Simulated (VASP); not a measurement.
# BaReO3 (Pm-3m) in VASP: notebook

Aim: see how the results for BaReO3 move with the level of theory and the settings. Levels: BLYP, LDA, PBEsol. Tasks: single point.

All numbers are computed with VASP 6.6.1; they aren't measurements. Logs are shortened: lines on timing, memory, paths and dates and some standing lists are left out, and cuts for length are marked.

### 1 The structure

Symmetry: Pm-3m, No. 221, cubic system. Conventional cell: a = 4.065 Å, b = 4.065 Å, c = 4.065 Å, α = 90.00°, β = 90.00°, γ = 90.00°. Ba (site symmetry m-3m) is surrounded by 12 O at 2.87 Å. Re (site symmetry m-3m) is surrounded by 6 O at 2.03 Å. O (site symmetry 4/mmm) has 2 Re at 2.03 Å as nearest neighbours.

The cell comes from a database or a generator and needn't be the stable form of this composition.

### 2 Single point, BLYP

Contents of INCAR:

```
SYSTEM = BaReO3
PREC = Accurate
ENCUT = 520
EDIFF = 1E-6
ISMEAR = 1
SIGMA = 0.1
LREAL = .False.
LASPH = .True.
NELM = 80
ALGO = Normal
ISIF = 2
LWAVE = .False.
LCHARG = .False.
GGA = B5
ALDAX = 1.0
AGGAX = 1.0
AGGAC = 1.0
ALDAC = 0.0
NBANDS = 26
```

Contents of KPOINTS:

```
regular mesh
0
Gamma
  6 6 6
  0 0 0
```

Contents of POSCAR:

```
BaReO3
1.0
    4.0647320000      0.0000000000      0.0000000000
    0.0000000000      4.0647320000      0.0000000000
    0.0000000000      0.0000000000      4.0647320000
Ba Re O
1 1 3
Direct
    0.0000000000      0.0000000000      0.0000000000
    0.5000000000      0.5000000000      0.5000000000
    0.5000000000      0.5000000000      0.0000000000
    0.5000000000      0.0000000000      0.5000000000
    0.0000000000      0.5000000000      0.5000000000
```

Potentials or basis: VASP PAW PBE potentials, release 64 (Ba_sv, Re, O).

Run with:

```console
$ cat potpaw_PBE.64/Ba_sv/POTCAR potpaw_PBE.64/Re/POTCAR potpaw_PBE.64/O/POTCAR > POTCAR
$ mpirun -np 1 vasp_std > vasp.out
```

OUTCAR:

```text
SYSTEM = BaReO3
   PREC = Accurate
   ENCUT = 520
   EDIFF = 1E-6
   ISMEAR = 1
   LREAL = .False.
   LASPH = .True.
   NELM = 80
   ISIF = 2
   GGA = B5

 ion  position               nearest neighbor table
   1  0.000  0.000  0.000-   3 2.87   4 2.87   5 2.87   4 2.87   5 2.87   3 2.87   5 2.87   5 2.87
                             3 2.87   4 2.87   4 2.87   3 2.87   2 3.52   2 3.52   2 3.52   2 3.52
   2  0.500  0.500  0.500-   3 2.03   4 2.03   5 2.03   3 2.03   4 2.03   5 2.03   1 3.52   1 3.52
                             1 3.52   1 3.52   1 3.52   1 3.52   1 3.52   1 3.52
   3  0.500  0.500  0.000-   2 2.03   2 2.03   1 2.87   1 2.87   1 2.87   1 2.87
   4  0.500  0.000  0.500-   2 2.03   2 2.03   1 2.87   1 2.87   1 2.87   1 2.87
   5  0.000  0.500  0.500-   2 2.03   2 2.03   1 2.87   1 2.87   1 2.87   1 2.87

  LATTYP: Found a simple cubic cell.
 ALAT       =     4.0647320000

  Lattice vectors:

 A1 = (   4.0647320000,   0.0000000000,   0.0000000000)
 A2 = (   0.0000000000,   4.0647320000,   0.0000000000)
 A3 = (   0.0000000000,   0.0000000000,   4.0647320000)

Analysis of symmetry for initial positions (statically):
=====================================================================
 Subroutine PRICEL returns:
 Original cell was already a primitive cell.

 Routine SETGRP: Setting up the symmetry group for a
 simple cubic supercell.

 Subroutine GETGRP returns: Found 48 space group operations
 (whereof 48 operations were pure point group operations)
 out of a pool of 48 trial point group operations.

The static configuration has the point symmetry O_h .

Analysis of symmetry for dynamics (positions and initial velocities):
=====================================================================
 Subroutine PRICEL returns:
 Original cell was already a primitive cell.

 Routine SETGRP: Setting up the symmetry group for a
 simple cubic supercell.

 Subroutine GETGRP returns: Found 48 space group operations
 (whereof 48 operations were pure point group operations)
 out of a pool of 48 trial point group operations.

The dynamic configuration has the point symmetry O_h .

 Subroutine INISYM returns: Found 48 space group operations
 (whereof 48 operations are pure point group operations),
 and found     1 'primitive' translations

----------------------------------------------------------------------------------------

                                     Primitive cell

  volume of cell :      67.1577

  direct lattice vectors                    reciprocal lattice vectors
     4.064732000  0.000000000  0.000000000     0.246018680  0.000000000  0.000000000
     0.000000000  4.064732000  0.000000000     0.000000000  0.246018680  0.000000000
     0.000000000  0.000000000  4.064732000     0.000000000  0.000000000  0.246018680

  length of vectors
     4.064732000  4.064732000  4.064732000     0.246018680  0.246018680  0.246018680

  position of ions in fractional coordinates (direct lattice)
     0.000000000  0.000000000  0.000000000
     0.500000000  0.500000000  0.500000000
     0.500000000  0.500000000  0.000000000
     0.500000000  0.000000000  0.500000000
     0.000000000  0.500000000  0.500000000

  ion indices of the primitive-cell ions
   primitive index   ion index
                 1           1
                 2           2
                 3           3
                 4           4
                 5           5

----------------------------------------------------------------------------------------

 KPOINTS: regular mesh

Automatic generation of k-mesh.
 Grid dimensions read from file:
 generate k-points for:    6    6    6

 Generating k-lattice:

  Cartesian coordinates                     Fractional coordinates (reciprocal lattice)
     0.041003113  0.000000000  0.000000000     0.166666667  0.000000000  0.000000000
     0.000000000  0.041003113  0.000000000     0.000000000  0.166666667  0.000000000
     0.000000000  0.000000000  0.041003113     0.000000000  0.000000000  0.166666667

  Length of vectors
     0.041003113  0.041003113  0.041003113

  Shift w.r.t. Gamma in fractional coordinates (k-lattice)
     0.000000000  0.000000000  0.000000000

 Subroutine IBZKPT returns following result:
 ===========================================

 Found     20 irreducible k-points:

 Following reciprocal coordinates:
            Coordinates               Weight
  0.000000  0.000000  0.000000      1.000000
  0.166667  0.000000  0.000000      6.000000
  0.333333  0.000000  0.000000      6.000000
  0.500000  0.000000  0.000000      3.000000
  0.166667  0.166667  0.000000     12.000000
  0.333333  0.166667  0.000000     24.000000
[... 12 lines left out ...]
  0.500000  0.500000  0.333333      6.000000
  0.500000  0.500000  0.500000      1.000000
   k-points           NKPTS =     20   k-points in BZ     NKDIM =     20   number of bands    NBANDS=     26
   number of dos      NEDOS =    301   number of ions     NIONS =      5
   total plane-waves  NPLWV =  27000
   dimension x,y,z NGX =    30 NGY =   30 NGZ =   30
   dimension x,y,z NGXF=    60 NGYF=   60 NGZF=   60
   ions per type =               1   1   3
   NGX,Y,Z   is equivalent  to a cutoff of  12.27, 12.27, 12.27 a.u.
   NGXF,Y,Z  is equivalent  to a cutoff of  24.54, 24.54, 24.54 a.u.
 SYSTEM =  BaReO3
   PREC   = accura    normal or accurate (medium, high low for compatibility)
   ISTART =      0    job   : 0-new  1-cont  2-samecut
   ICHARG =      2    charge: 1-file 2-atom 10-const
   ISPIN  =      1    spin polarized calculation?
   LNONCOLLINEAR =      F non collinear calculations
   LSORBIT =      F    spin-orbit coupling
   LASPH  =      T    aspherical Exc in radial PAW
   ENCUT  =  520.0 eV  38.22 Ry    6.18 a.u.   7.56  7.56  7.56*2*pi/ulx,y,z
   NELM   =     80;   NELMIN=  2; NELMDL= -5     # of ELM steps
   EDIFF  = 0.1E-05   stopping-criterion for ELM
   LREAL  =      F    real-space projection
   EDIFFG = 0.1E-04   stopping-criterion for IOM
   NSW    =      0    number of steps for IOM
   IBRION =     -1    ionic relax: 0-MD 1-quasi-New 2-CG
   NFREE  =      0    steps in history (QN), initial steepest desc. (CG)
   ISIF   =      2    stress and relaxation
   ISYM   =      2    0-nonsym 1-usesym 2-fastsym
   POTIM  = 0.5000    time-step for ionic-motion
   TEBEG  =    0.0;   TEEND  =   0.0 temperature during run
   PSTRESS=    0.0 pullay stress
   NELECT =      35.0000    total number of electrons
   NUPDOWN=      -1.0000    fix difference up-down
   EMIN   =  10.00;   EMAX   =-10.00  energy-range for DOS
   EFERMI =   0.00;   METHOD = LEGACY
   ISMEAR =     1;   SIGMA  =   0.10  broadening in eV -4-tet -1-fermi 0-gaus
   EFERMI_NEDOS =   21; number of points for ismear=-14 and -15
   IALGO  =     38    algorithm
   IMIX   =      4    mixing-type and parameters
     AMIX     =   0.40;   BMIX     =  1.00
     AMIX_MAG =   1.60;   BMIX_MAG =  1.00
  volume/ion in A,a.u.               =      13.43        90.64
  Fermi-wavevector in a.u.,A,eV,Ry     =   1.317444  2.489609 23.615081  1.735659
  Thomas-Fermi vector in A             =   2.447485
   LORBIT       =      0    0 simple, 1 ext, 2 COOP (PROOUT), +10 PAW based schemes
   GGA     = B5    functional components
   LHFCALC =     F    Hartree Fock is set to
   AEXX    =    0.0000 exact exchange contribution
   IVDW    =     0    specifies the selected vdW correction
   LEPSILON=     F    determine dielectric tensor
   LRPA    =     F    only Hartree local field effects (RPA)
 non-spin polarized calculation
 Methfessel and Paxton  Order N= 1 SIGMA  =   0.10
  energy-cutoff  :      520.00
  volume of cell :       67.16
 maximum number of plane-waves:      1856
   NGX = 15   NGY = 15   NGZ = 15

 number of electron      34.9999977 magnetization

 Free energy of the ion-electron system (eV)
  ---------------------------------------------------
  ext. energy  EPLUGINS =         0.00000000
  ---------------------------------------------------
  free energy    TOTEN  =       -36.47529995 eV

  energy without entropy =      -36.47419094  energy(sigma->0) =      -36.47493028

 E-fermi :   6.3067     XC(G=0): -10.8007

 val. band max:        6.2864269095   @ k =   0.3333   0.3333   0.1667
 cond. band min:       6.3719443064   @ k =   0.3333   0.3333   0.1667
 fundamental gap:      0.0855173969
 Fermi energy:         6.3066570852

 k-point     1 :       0.0000    0.0000    0.0000
  band No.  band energies     occupation
      1     -21.5203      2.00000
      2     -13.9461      2.00000
      3     -13.2884      2.00000
      4     -13.2884      2.00000
      5      -6.7063      2.00000
      6      -6.7063      2.00000
[... 18 lines left out ...]
     25      12.0874      0.00000
     26      12.0874      0.00000

 k-point     2 :       0.1667    0.0000    0.0000
  band No.  band energies     occupation
      1     -21.4967      2.00000
      2     -13.9428      2.00000
      3     -13.2811      2.00000
      4     -13.2236      2.00000
      5      -6.6756      2.00000
      6      -6.6756      2.00000
[... 18 lines left out ...]
     25      12.0493      0.00000
     26      12.2817      0.00000

 k-point     3 :       0.3333    0.0000    0.0000
  band No.  band energies     occupation
      1     -21.4487      2.00000
      2     -14.0196      2.00000
      3     -13.2667      2.00000
      4     -12.9801      2.00000
      5      -6.6126      2.00000
      6      -6.6126      2.00000
[... 456 lines left out ...]
 k-point    19 :       0.5000    0.5000    0.3333
  band No.  band energies     occupation
      1     -21.3194      2.00000
      2     -13.0629      2.00000
      3     -12.9011      2.00000
      4     -12.9011      2.00000
      5      -7.2101      2.00000
      6      -7.2101      2.00000
[... 18 lines left out ...]
     25      12.9976      0.00000
     26      13.4723      0.00000

 k-point    20 :       0.5000    0.5000    0.5000
  band No.  band energies     occupation
      1     -21.3058      2.00000
      2     -12.8655      2.00000
      3     -12.8655      2.00000
      4     -12.8655      2.00000
      5      -7.3518      2.00000
      6      -7.3518      2.00000
[... 18 lines left out ...]
     25      13.3360      0.00000
     26      13.3367      0.00000

------------------------ aborting loop because EDIFF is reached ----------------------------------------

  FORCE on cell =-STRESS in cart. coord.  units (eV):
  Direction    XX          YY          ZZ          XY          YZ          ZX
  --------------------------------------------------------------------------------------
  -------------------------------------------------------------------------------------
  Total        3.3187846      3.3187846      3.3187846      0.0000000     -0.0000000      0.0000000
  in kB       79.1760627     79.1760627     79.1760627      0.0000000     -0.0000000      0.0000000
  external PRESSURE =      79.1760627 kB  Pullay stress =       0.0000000 kB

 VOLUME and BASIS-vectors are now :
 -----------------------------------------------------------------------------
  energy-cutoff  :      520.00
  volume of cell :       67.16
      direct lattice vectors                 reciprocal lattice vectors
     4.064732000  0.000000000  0.000000000     0.246018680  0.000000000  0.000000000
     0.000000000  4.064732000  0.000000000     0.000000000  0.246018680  0.000000000
     0.000000000  0.000000000  4.064732000     0.000000000  0.000000000  0.246018680

 POSITION                                       TOTAL-FORCE (eV/Angst)
 -----------------------------------------------------------------------------------
      0.00000      0.00000      0.00000         0.000000      0.000000      0.000000
      2.03237      2.03237      2.03237         0.000000      0.000000      0.000000
      2.03237      2.03237      0.00000         0.000000      0.000000      0.000000
      2.03237      0.00000      2.03237         0.000000      0.000000      0.000000
      0.00000      2.03237      2.03237         0.000000      0.000000      0.000000
 -----------------------------------------------------------------------------------
    total drift:                                0.000000      0.000000     -0.000000

  FREE ENERGIE OF THE ION-ELECTRON SYSTEM (eV)
  ---------------------------------------------------
  free  energy   TOTEN  =       -36.4752999530 eV

  energy  without entropy=      -36.4741909357  energy(sigma->0) =      -36.47493028
```

Wall time 35 s (1 thread of Intel Xeon Platinum 8488C (Sapphire Rapids), shared host); peak memory 0.18 GiB.

What came out:

```
Free energy            : -36.4753 eV
Pressure               : 7.9 GPa
Band gap on the k mesh : none (metal or under the smearing width)
```

Levels at points of the mesh, in eV from the Fermi level:
```
           k point  band 15  band 16  band 17  band 18  band 19  band 20
(0.00, 0.00, 0.00)    -3.52    -3.52    -2.30    -2.30    -2.30     1.20
(0.50, 0.00, 0.00)    -4.06    -4.06    -2.13     0.30     0.30     1.21
(0.50, 0.50, 0.00)    -4.07    -3.28     0.32     0.32     1.07     2.06
(0.50, 0.50, 0.50)    -3.21    -3.21     1.38     1.38     1.38     3.60
```

Caveat: the PAW data sets were made with another functional, which shifts forces and pressure a little; an odd number of electrons without spin polarisation forces a metal; a magnetic or distorted state may lie lower. Spin-orbit coupling is left out, which matters for the levels of Ba, Re.

### 3 Single point, LDA

Contents of INCAR:

```
SYSTEM = BaReO3
  PREC = Accurate
  ENCUT = 520
  EDIFF = 1E-6
  ISMEAR = 1
  SIGMA = 0.1
  LREAL = .False.
  LASPH = .True.
  NELM = 80
  ALGO = Normal
  ISIF = 2
  LWAVE = .False.
  LCHARG = .False.
  GGA = CA
  NBANDS = 26
```

Contents of KPOINTS:

```
Automatic mesh
0
Gamma
  6 6 6
  0 0 0
```

POSCAR is that of step 2.

Potentials or basis: VASP PAW LDA potentials, release 64 (Ba_sv, Re, O).

Run with:

```console
$ cat potpaw_LDA.64/Ba_sv/POTCAR potpaw_LDA.64/Re/POTCAR potpaw_LDA.64/O/POTCAR > POTCAR
$ mpirun -np 1 vasp_std > vasp.out
```

It took 22 s on 1 thread of Intel Xeon Platinum 8488C (Sapphire Rapids), shared host; peak memory 0.17 GiB.

It converged, with:

```yaml
Free_energy: -43.5884 eV
Pressure: -11.4 GPa
Band_gap_on_the_k_mesh: none (metal or under the smearing width)
```

Levels at points of the mesh, in eV from the Fermi level:
```
           k point  band 14  band 15  band 16  band 17  band 18  band 19  band 20  band 21
(0.00, 0.00, 0.00)    -3.49    -3.49    -3.49    -2.39    -2.39    -2.39     1.10     1.10
(0.50, 0.00, 0.00)    -4.96    -4.06    -4.06    -2.21     0.33     0.33     1.11     3.21
(0.50, 0.50, 0.00)    -4.03    -4.03    -3.22     0.35     0.35     1.08     1.95     4.64
(0.50, 0.50, 0.50)    -3.14    -3.14    -3.14     1.42     1.42     1.42     3.42     3.42
```

Caveat: an odd number of electrons without spin polarisation forces a metal; a magnetic or distorted state may lie lower.

### 4 Single point, PBEsol

Contents of INCAR:

```
PREC     = Accurate       # precision mode
ENCUT    = 520            # plane-wave cutoff, eV
EDIFF    = 1E-6           # SCF threshold, eV
ISMEAR   = 1              # smearing method
SIGMA    = 0.1            # smearing width, eV
LREAL    = F              # projectors in reciprocal space
LASPH    = T              # aspherical terms in the spheres
NELM     = 100            # most SCF steps
ALGO     = Normal         # electronic algorithm
ISIF     = 2              # what is computed and relaxed
LWAVE    = F              # write WAVECAR
LCHARG   = F              # write CHGCAR
GGA      = PS             # functional
NBANDS   = 26             # bands
```

Contents of KPOINTS:

```
regular mesh
0
Gamma
  6 6 6
```

POSCAR is that of step 3.

Potentials or basis: VASP PAW PBE potentials, release 64 (Ba_sv, Re, O).

Run with:

```console
$ cat potpaw_PBE.64/Ba_sv/POTCAR potpaw_PBE.64/Re/POTCAR potpaw_PBE.64/O/POTCAR > POTCAR
$ mpirun -np 1 vasp_std > vasp.out
```

Run time: 23 s. Hardware: 1 thread of Intel Xeon Platinum 8488C (Sapphire Rapids), shared host; peak memory 0.18 GiB.

Results (log left out):

* Free energy: -41.2510 eV
* Pressure: -7.0 GPa
* Band gap on the k mesh: none (metal or under the smearing width)

Levels at points of the mesh, in eV from the Fermi level:
| k point | band 15 | band 16 | band 17 | band 18 | band 19 | band 20 |
| --- | --- | --- | --- | --- | --- | --- |
| (0.00, 0.00, 0.00) | -3.49 | -3.49 | -2.39 | -2.39 | -2.39 | 1.12 |
| (0.50, 0.00, 0.00) | -4.05 | -4.05 | -2.21 | 0.33 | 0.33 | 1.13 |
| (0.50, 0.50, 0.00) | -4.05 | -3.23 | 0.35 | 0.35 | 1.08 | 1.94 |
| (0.50, 0.50, 0.50) | -3.15 | -3.15 | 1.42 | 1.42 | 1.42 | 3.40 |

Caveat: the PAW data sets were made with another functional, which shifts forces and pressure a little; an odd number of electrons without spin polarisation forces a metal; a magnetic or distorted state may lie lower.

### 5 Summary

| level | potentials or basis | gap on the mesh (eV) | pressure (GPa) |
| --- | --- | --- | --- |
| BLYP | VASP PAW PBE potentials, release 64 (Ba_sv, Re, O) | none | 7.9 |
| LDA | VASP PAW LDA potentials, release 64 (Ba_sv, Re, O) | none | -11.4 |
| PBEsol | VASP PAW PBE potentials, release 64 (Ba_sv, Re, O) | none | -7.0 |

Alike in all rows: task single point; no spin polarisation; cell as given; k mesh 6 × 6 × 6; cutoff (eV) 520; smearing methfessel-paxton 0.1 eV.

Caveats: an odd number of electrons without spin polarisation forces a metal; a magnetic or distorted state may lie lower; the PAW data sets were made with another functional, which shifts forces and pressure a little (some runs).

Total energies depend on the potentials used, so only differences within one code and one set of settings carry meaning.
